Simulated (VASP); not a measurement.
# MnCl2 (R-3m) in VASP: single point with PBEsol+U

Aim: the single point of MnCl2 with PBEsol+U.

Everything below comes from runs of VASP 6.6.1. Logs are shortened: lines on timing, memory, paths and dates and some standing lists are left out, and cuts for length are marked.

**1. Starting point**

Symmetry: R-3m, No. 166, trigonal system. The conventional cell has a = 3.686 Å, b = 3.686 Å, c = 17.470 Å, α = 90.00°, β = 90.00°, γ = 120.00°. Around Mn (site symmetry -3m) lie 6 Cl at 2.58 Å. Cl (site symmetry 3m) has 3 Mn at 2.58 Å as nearest neighbours.

**2. Single point, PBEsol+U, collinear spin, typed start**

File INCAR:

```
ALGO = Normal
EDIFF = 1E-6
ENCUT = 520
GGA = PS
ISIF = 2
ISMEAR = 0
ISPIN = 2
LASPH = True
LCHARG = False
LDAU = True
LDAUJ = 0.5 0
LDAUL = 2 -1
LDAUPRINT = 1
LDAUTYPE = 1
LDAUU = 8 0
LMAXMIX = 4
LORBIT = 11
LREAL = False
LWAVE = False
MAGMOM = 5 0 0
NBANDS = 24
NELM = 150
PREC = Accurate
SIGMA = 0.05
```

File KPOINTS:

```
k-points
0
Gamma
  6 6 6
```

File POSCAR:

```
MnCl2
1.0
    1.8430003400      1.0640567400      5.8233308300
   -1.8430003400      1.0640567400      5.8233308300
    0.0000000000     -2.1281134900      5.8233308300
Mn Cl
1 2
Direct
    0.0000000000      0.0000000000      0.0000000000
    0.2500000000      0.2500000000      0.2500000000
    0.7500000000      0.7500000000      0.7500000000
```

Potentials or basis: VASP PAW PBE potentials, release 64 (Mn_pv, Cl).

Launch:

```bash
$ cat potpaw_PBE.64/Mn_pv/POTCAR potpaw_PBE.64/Cl/POTCAR > POTCAR
$ mpirun -np 1 vasp_std > vasp.out
```

OUTCAR:

```text
EDIFF = 1E-6
   ENCUT = 520
   GGA = PS
   ISIF = 2
   ISMEAR = 0
   ISPIN = 2
   LASPH = True
   LORBIT = 11
   LREAL = False
   NELM = 150
   PREC = Accurate

 ion  position               nearest neighbor table
   1  0.000  0.000  0.000-   3 2.58   3 2.58   2 2.58   2 2.58   3 2.58   2 2.58
   2  0.250  0.250  0.250-   1 2.58   1 2.58   1 2.58
   3  0.750  0.750  0.750-   1 2.58   1 2.58   1 2.58

  LATTYP: Found a trigonal (rhomboedric) cell.
 ALAT       =     6.2000039480
 COS(alpha) =     0.8232754459

  Lattice vectors:

 A1 = (   1.8430003400,   1.0640567400,   5.8233308300)
 A2 = (  -1.8430003400,   1.0640567400,   5.8233308300)
 A3 = (   0.0000000000,  -2.1281134900,   5.8233308300)

Analysis of symmetry for initial positions (statically):
=====================================================================
 Subroutine PRICEL returns:
 Original cell was already a primitive cell.

 Routine SETGRP: Setting up the symmetry group for a
 trigonal (rhombohedral) supercell.

 Subroutine GETGRP returns: Found 12 space group operations
 (whereof 12 operations were pure point group operations)
 out of a pool of 12 trial point group operations.

The static configuration has the point symmetry D_3d.

Analysis of symmetry for dynamics (positions and initial velocities):
=====================================================================
 Subroutine PRICEL returns:
 Original cell was already a primitive cell.

 Routine SETGRP: Setting up the symmetry group for a
 trigonal (rhombohedral) supercell.

 Subroutine GETGRP returns: Found 12 space group operations
 (whereof 12 operations were pure point group operations)
 out of a pool of 12 trial point group operations.

The dynamic configuration has the point symmetry D_3d.

Analysis of structural, dynamic, and magnetic symmetry:
=====================================================================
 Subroutine PRICEL returns:
 Original cell was already a primitive cell.

 Routine SETGRP: Setting up the symmetry group for a
 trigonal (rhombohedral) supercell.

 Subroutine GETGRP returns: Found 12 space group operations
 (whereof 12 operations were pure point group operations)
 out of a pool of 12 trial point group operations.

The overall configuration has the point symmetry D_3d.

 Subroutine INISYM returns: Found 12 space group operations
 (whereof 12 operations are pure point group operations),
 and found     1 'primitive' translations

----------------------------------------------------------------------------------------

                                     Primitive cell

  volume of cell :      68.5193

  direct lattice vectors                    reciprocal lattice vectors
     1.843000340  1.064056740  5.823330830     0.271296749  0.156633251  0.057241009
    -1.843000340  1.064056740  5.823330830    -0.271296749  0.156633251  0.057241009
     0.000000000 -2.128113490  5.823330830     0.000000000 -0.313266501  0.057241009

  length of vectors
     6.200003948  6.200003948  6.200003950     0.318453190  0.318453190  0.318453190

  position of ions in fractional coordinates (direct lattice)
     0.000000000  0.000000000  0.000000000
     0.250000000  0.250000000  0.250000000
     0.750000000  0.750000000  0.750000000

  ion indices of the primitive-cell ions
   primitive index   ion index
                 1           1
                 2           2
                 3           3

----------------------------------------------------------------------------------------

 KPOINTS: k-points

[... 71 lines left out ...]
   IBRION =     -1    ionic relax: 0-MD 1-quasi-New 2-CG
   NFREE  =      0    steps in history (QN), initial steepest desc. (CG)
   ISIF   =      2    stress and relaxation
   ISYM   =      2    0-nonsym 1-usesym 2-fastsym
   POTIM  = 0.5000    time-step for ionic-motion
   TEBEG  =    0.0;   TEEND  =   0.0 temperature during run
   PSTRESS=    0.0 pullay stress
   NELECT =      27.0000    total number of electrons
   NUPDOWN=      -1.0000    fix difference up-down
   EMIN   =  10.00;   EMAX   =-10.00  energy-range for DOS
   EFERMI =   0.00;   METHOD = LEGACY
   ISMEAR =     0;   SIGMA  =   0.05  broadening in eV -4-tet -1-fermi 0-gaus
   EFERMI_NEDOS =   21; number of points for ismear=-14 and -15
   IALGO  =     38    algorithm
   IMIX   =      4    mixing-type and parameters
     AMIX     =   0.40;   BMIX     =  1.00
     AMIX_MAG =   1.60;   BMIX_MAG =  1.00
  volume/ion in A,a.u.               =      22.84       154.13
  Fermi-wavevector in a.u.,A,eV,Ry     =   1.200213  2.268074 19.599356  1.440512
  Thomas-Fermi vector in A             =   2.336055
   LORBIT       =     11    0 simple, 1 ext, 2 COOP (PROOUT), +10 PAW based schemes
 LDA+U is selected, type is set to LDAUTYPE =  1
   angular momentum for each species LDAUL =     2   -1
   U (eV)           for each species LDAUU =   8.0  0.0
   J (eV)           for each species LDAUJ =   0.5  0.0
   GGA     = PS    functional components
   LHFCALC =     F    Hartree Fock is set to
   AEXX    =    0.0000 exact exchange contribution
   IVDW    =     0    specifies the selected vdW correction
   LEPSILON=     F    determine dielectric tensor
   LRPA    =     F    only Hartree local field effects (RPA)
 spin polarized calculation
 Gauss-broadening in eV      SIGMA  =   0.05
  energy-cutoff  :      520.00
  volume of cell :       68.52
 maximum number of plane-waves:      1863
 NGX is ok and might be reduce to    48
   NGX = 23   NGY = 23   NGZ = 23

atom =   1  type =  1  l = 2

 onsite density matrix

spin component  1

  0.9556  0.0000  0.0000  0.0124 -0.0000
  0.0000  0.9637 -0.0000 -0.0000  0.0124
  0.0000 -0.0000  0.9475  0.0000  0.0000
  0.0124 -0.0000  0.0000  0.9637  0.0000
 -0.0000  0.0124  0.0000  0.0000  0.9556

spin component  2

  0.0226 -0.0000  0.0000  0.0189 -0.0000
 -0.0000  0.0331  0.0000  0.0000  0.0189
  0.0000  0.0000  0.0079  0.0000  0.0000
  0.0189  0.0000  0.0000  0.0331 -0.0000
 -0.0000  0.0189  0.0000 -0.0000  0.0226

 occupancies and eigenvectors

  o =  0.0079  v =  0.0000  0.0000  0.0000  0.0000  0.0000  0.0000 -0.0000 -1.0000  0.0000  0.0000      0.0000  0.0000  0.0000  0.0000  0.0000  0.0000  0.0000  0.0000  0.0000  0.0000
  o =  0.0083  v =  0.0000  0.0000  0.0000  0.0000  0.0000  0.0000  0.6056 -0.0000 -0.0000 -0.7958      0.0000  0.0000  0.0000  0.0000  0.0000  0.0000  0.0000  0.0000  0.0000  0.0000
  o =  0.0083  v =  0.0000  0.0000  0.0000  0.0000  0.0000 -0.7958  0.0000  0.0000  0.6056 -0.0000      0.0000  0.0000  0.0000  0.0000  0.0000  0.0000  0.0000  0.0000  0.0000  0.0000
  o =  0.0475  v =  0.0000  0.0000  0.0000  0.0000  0.0000  0.6056  0.0000  0.0000  0.7958 -0.0000      0.0000  0.0000  0.0000  0.0000  0.0000  0.0000  0.0000  0.0000  0.0000  0.0000
  o =  0.0475  v =  0.0000  0.0000  0.0000  0.0000  0.0000  0.0000  0.7958  0.0000 -0.0000  0.6056      0.0000  0.0000  0.0000  0.0000  0.0000  0.0000  0.0000  0.0000  0.0000  0.0000
  o =  0.9466  v =  0.0000 -0.5861 -0.0000 -0.0000  0.8102  0.0000  0.0000  0.0000  0.0000  0.0000      0.0000  0.0000  0.0000  0.0000  0.0000  0.0000  0.0000  0.0000  0.0000  0.0000
  o =  0.9466  v = -0.8102  0.0000  0.0000  0.5861 -0.0000  0.0000  0.0000  0.0000  0.0000  0.0000      0.0000  0.0000  0.0000  0.0000  0.0000  0.0000  0.0000  0.0000  0.0000  0.0000
  o =  0.9475  v =  0.0000 -0.0000  1.0000 -0.0000  0.0000  0.0000  0.0000  0.0000  0.0000  0.0000      0.0000  0.0000  0.0000  0.0000  0.0000  0.0000  0.0000  0.0000  0.0000  0.0000
  o =  0.9727  v = -0.5861  0.0000 -0.0000 -0.8102  0.0000  0.0000  0.0000  0.0000  0.0000  0.0000      0.0000  0.0000  0.0000  0.0000  0.0000  0.0000  0.0000  0.0000  0.0000  0.0000
  o =  0.9727  v =  0.0000  0.8102  0.0000  0.0000  0.5861  0.0000  0.0000  0.0000  0.0000  0.0000      0.0000  0.0000  0.0000  0.0000  0.0000  0.0000  0.0000  0.0000  0.0000  0.0000

 number of electron      26.9999995 magnetization       4.9999998

 Free energy of the ion-electron system (eV)
  ---------------------------------------------------
  ext. energy  EPLUGINS =         0.00000000
  ---------------------------------------------------
  free energy    TOTEN  =       -15.03862954 eV

  energy without entropy =      -15.03862954  energy(sigma->0) =      -15.03862954

 E-fermi :   1.5426     XC(G=0):  -9.1722

 val. band max:        1.2577418146   @ k =   0.5000   0.5000   0.5000
 cond. band min:       5.4597508460   @ k =   0.0000   0.0000   0.0000
 fundamental gap:      4.2020090314
 Fermi energy:         1.5425645946

 spin component 1

 k-point     1 :       0.0000    0.0000    0.0000
  band No.  band energies     occupation
      1     -47.4427      1.00000
      2     -47.4427      1.00000
      3     -47.4427      1.00000
      4     -12.8783      1.00000
      5     -12.0784      1.00000
      6      -3.8641      1.00000
[... 1289 lines left out ...]
     23      13.9680      0.00000
     24      15.7215      0.00000

 [... further k-points ...]

------------------------ aborting loop because EDIFF is reached ----------------------------------------

  FORCE on cell =-STRESS in cart. coord.  units (eV):
  Direction    XX          YY          ZZ          XY          YZ          ZX
  --------------------------------------------------------------------------------------
  -------------------------------------------------------------------------------------
  Total       -0.1977925     -0.1977925     -0.6166107      0.0000000      0.0000000      0.0000000
  in kB       -4.6249546     -4.6249546    -14.4181236      0.0000000      0.0000000      0.0000000
  external PRESSURE =      -7.8893442 kB  Pullay stress =       0.0000000 kB

 VOLUME and BASIS-vectors are now :
 -----------------------------------------------------------------------------
  energy-cutoff  :      520.00
  volume of cell :       68.52
      direct lattice vectors                 reciprocal lattice vectors
     1.843000340  1.064056740  5.823330830     0.271296749  0.156633251  0.057241009
    -1.843000340  1.064056740  5.823330830    -0.271296749  0.156633251  0.057241009
     0.000000000 -2.128113490  5.823330830     0.000000000 -0.313266501  0.057241009

 POSITION                                       TOTAL-FORCE (eV/Angst)
 -----------------------------------------------------------------------------------
      0.00000      0.00000      0.00000        -0.000000      0.000000      0.000000
      0.00000     -0.00000      4.36750         0.000000     -0.000000      0.403736
      0.00000     -0.00000     13.10249         0.000000      0.000000     -0.403736
 -----------------------------------------------------------------------------------
    total drift:                               -0.000000      0.000000      0.000000

  FREE ENERGIE OF THE ION-ELECTRON SYSTEM (eV)
  ---------------------------------------------------
  free  energy   TOTEN  =       -15.0386295360 eV

  energy  without entropy=      -15.0386295360  energy(sigma->0) =      -15.03862954

 total charge

# of ion       s       p       d       tot
------------------------------------------
    1        0.196   6.150   4.889  11.235
    2        1.589   3.515   0.000   5.104
    3        1.589   3.515   0.000   5.104
--------------------------------------------------
tot          3.374  13.181   4.889  21.444

 magnetization (x)

# of ion       s       p       d       tot
------------------------------------------
    1        0.032   0.026   4.655   4.713
    2        0.004   0.018   0.000   0.022
    3        0.004   0.018   0.000   0.022
--------------------------------------------------
tot          0.040   0.061   4.655   4.757
```

Wall time 1.8 min (1 thread of Intel Xeon 6975P-C (Granite Rapids), shared host); peak memory 0.43 GiB.

What came out:

```
Free energy                                           : -15.0386 eV
Pressure                                              : -0.8 GPa
Largest force                                         : 0.404 eV/Å
Band gap on the k mesh                                : 4.20 eV, indirect (least direct gap 4.32 eV)
Net moment                                            : 5.00 μB per cell
Site moments                                          : Mn +4.71; Cl +0.02 μB
Valence electrons inside the program's atomic spheres : Mn 11.23; Cl 5.10
```

Forces on the atoms (eV/Å):
```
Mn   0.000  0.000  0.000
Cl   0.000  0.000  0.404
Cl   0.000  0.000 -0.404
```

Levels at points of the mesh, in eV from the valence-band top:
Spin up:
```
           k point  band 14  band 15  band 16  band 17  band 18  band 19
(0.00, 0.00, 0.00)    -0.43    -0.12    -0.12     4.20     6.19     9.48
(0.50, 0.00, 0.00)    -1.55    -0.72    -0.34     6.06     7.33     9.04
(0.50, 0.50, 0.00)    -1.51    -0.07    -0.03     5.27     6.44     8.25
(0.50, 0.50, 0.50)    -0.81     0.00     0.00     5.48     6.30     9.83
```
Spin down:
| k point | band 7 | band 8 | band 9 | band 10 | band 11 | band 12 | band 13 | band 14 | band 15 | band 16 |
| --- | --- | --- | --- | --- | --- | --- | --- | --- | --- | --- |
| (0.00, 0.00, 0.00) | -1.27 | -1.27 | -0.60 | -0.60 | -0.37 | 4.95 | 6.05 | 6.05 | 6.28 | 6.70 |
| (0.50, 0.00, 0.00) | -2.90 | -1.77 | -1.73 | -1.42 | -1.38 | 5.22 | 6.87 | 6.87 | 7.16 | 7.26 |
| (0.50, 0.50, 0.00) | -3.21 | -1.64 | -1.39 | -1.14 | -0.96 | 4.92 | 6.29 | 6.88 | 6.93 | 7.11 |
| (0.50, 0.50, 0.50) | -1.72 | -1.16 | -1.16 | -0.74 | -0.74 | 5.64 | 6.08 | 6.08 | 6.79 | 6.79 |

Eigenvalues of the final occupation matrices:
| site | spin | trace | eigenvalues |
| --- | --- | --- | --- |
| site 1 d | 1 | 4.79 | 0.95 0.95 0.95 0.97 0.97 |
| site 1 d | 2 | 0.12 | 0.01 0.01 0.01 0.05 0.05 |

Caveat: the PAW data sets were made with another functional, which shifts forces and pressure a little; the cell's inner coordinates are idealised or old, which leaves forces on the atoms; a cell with one magnetic atom can't hold antiferromagnetic order, which such compounds often take.
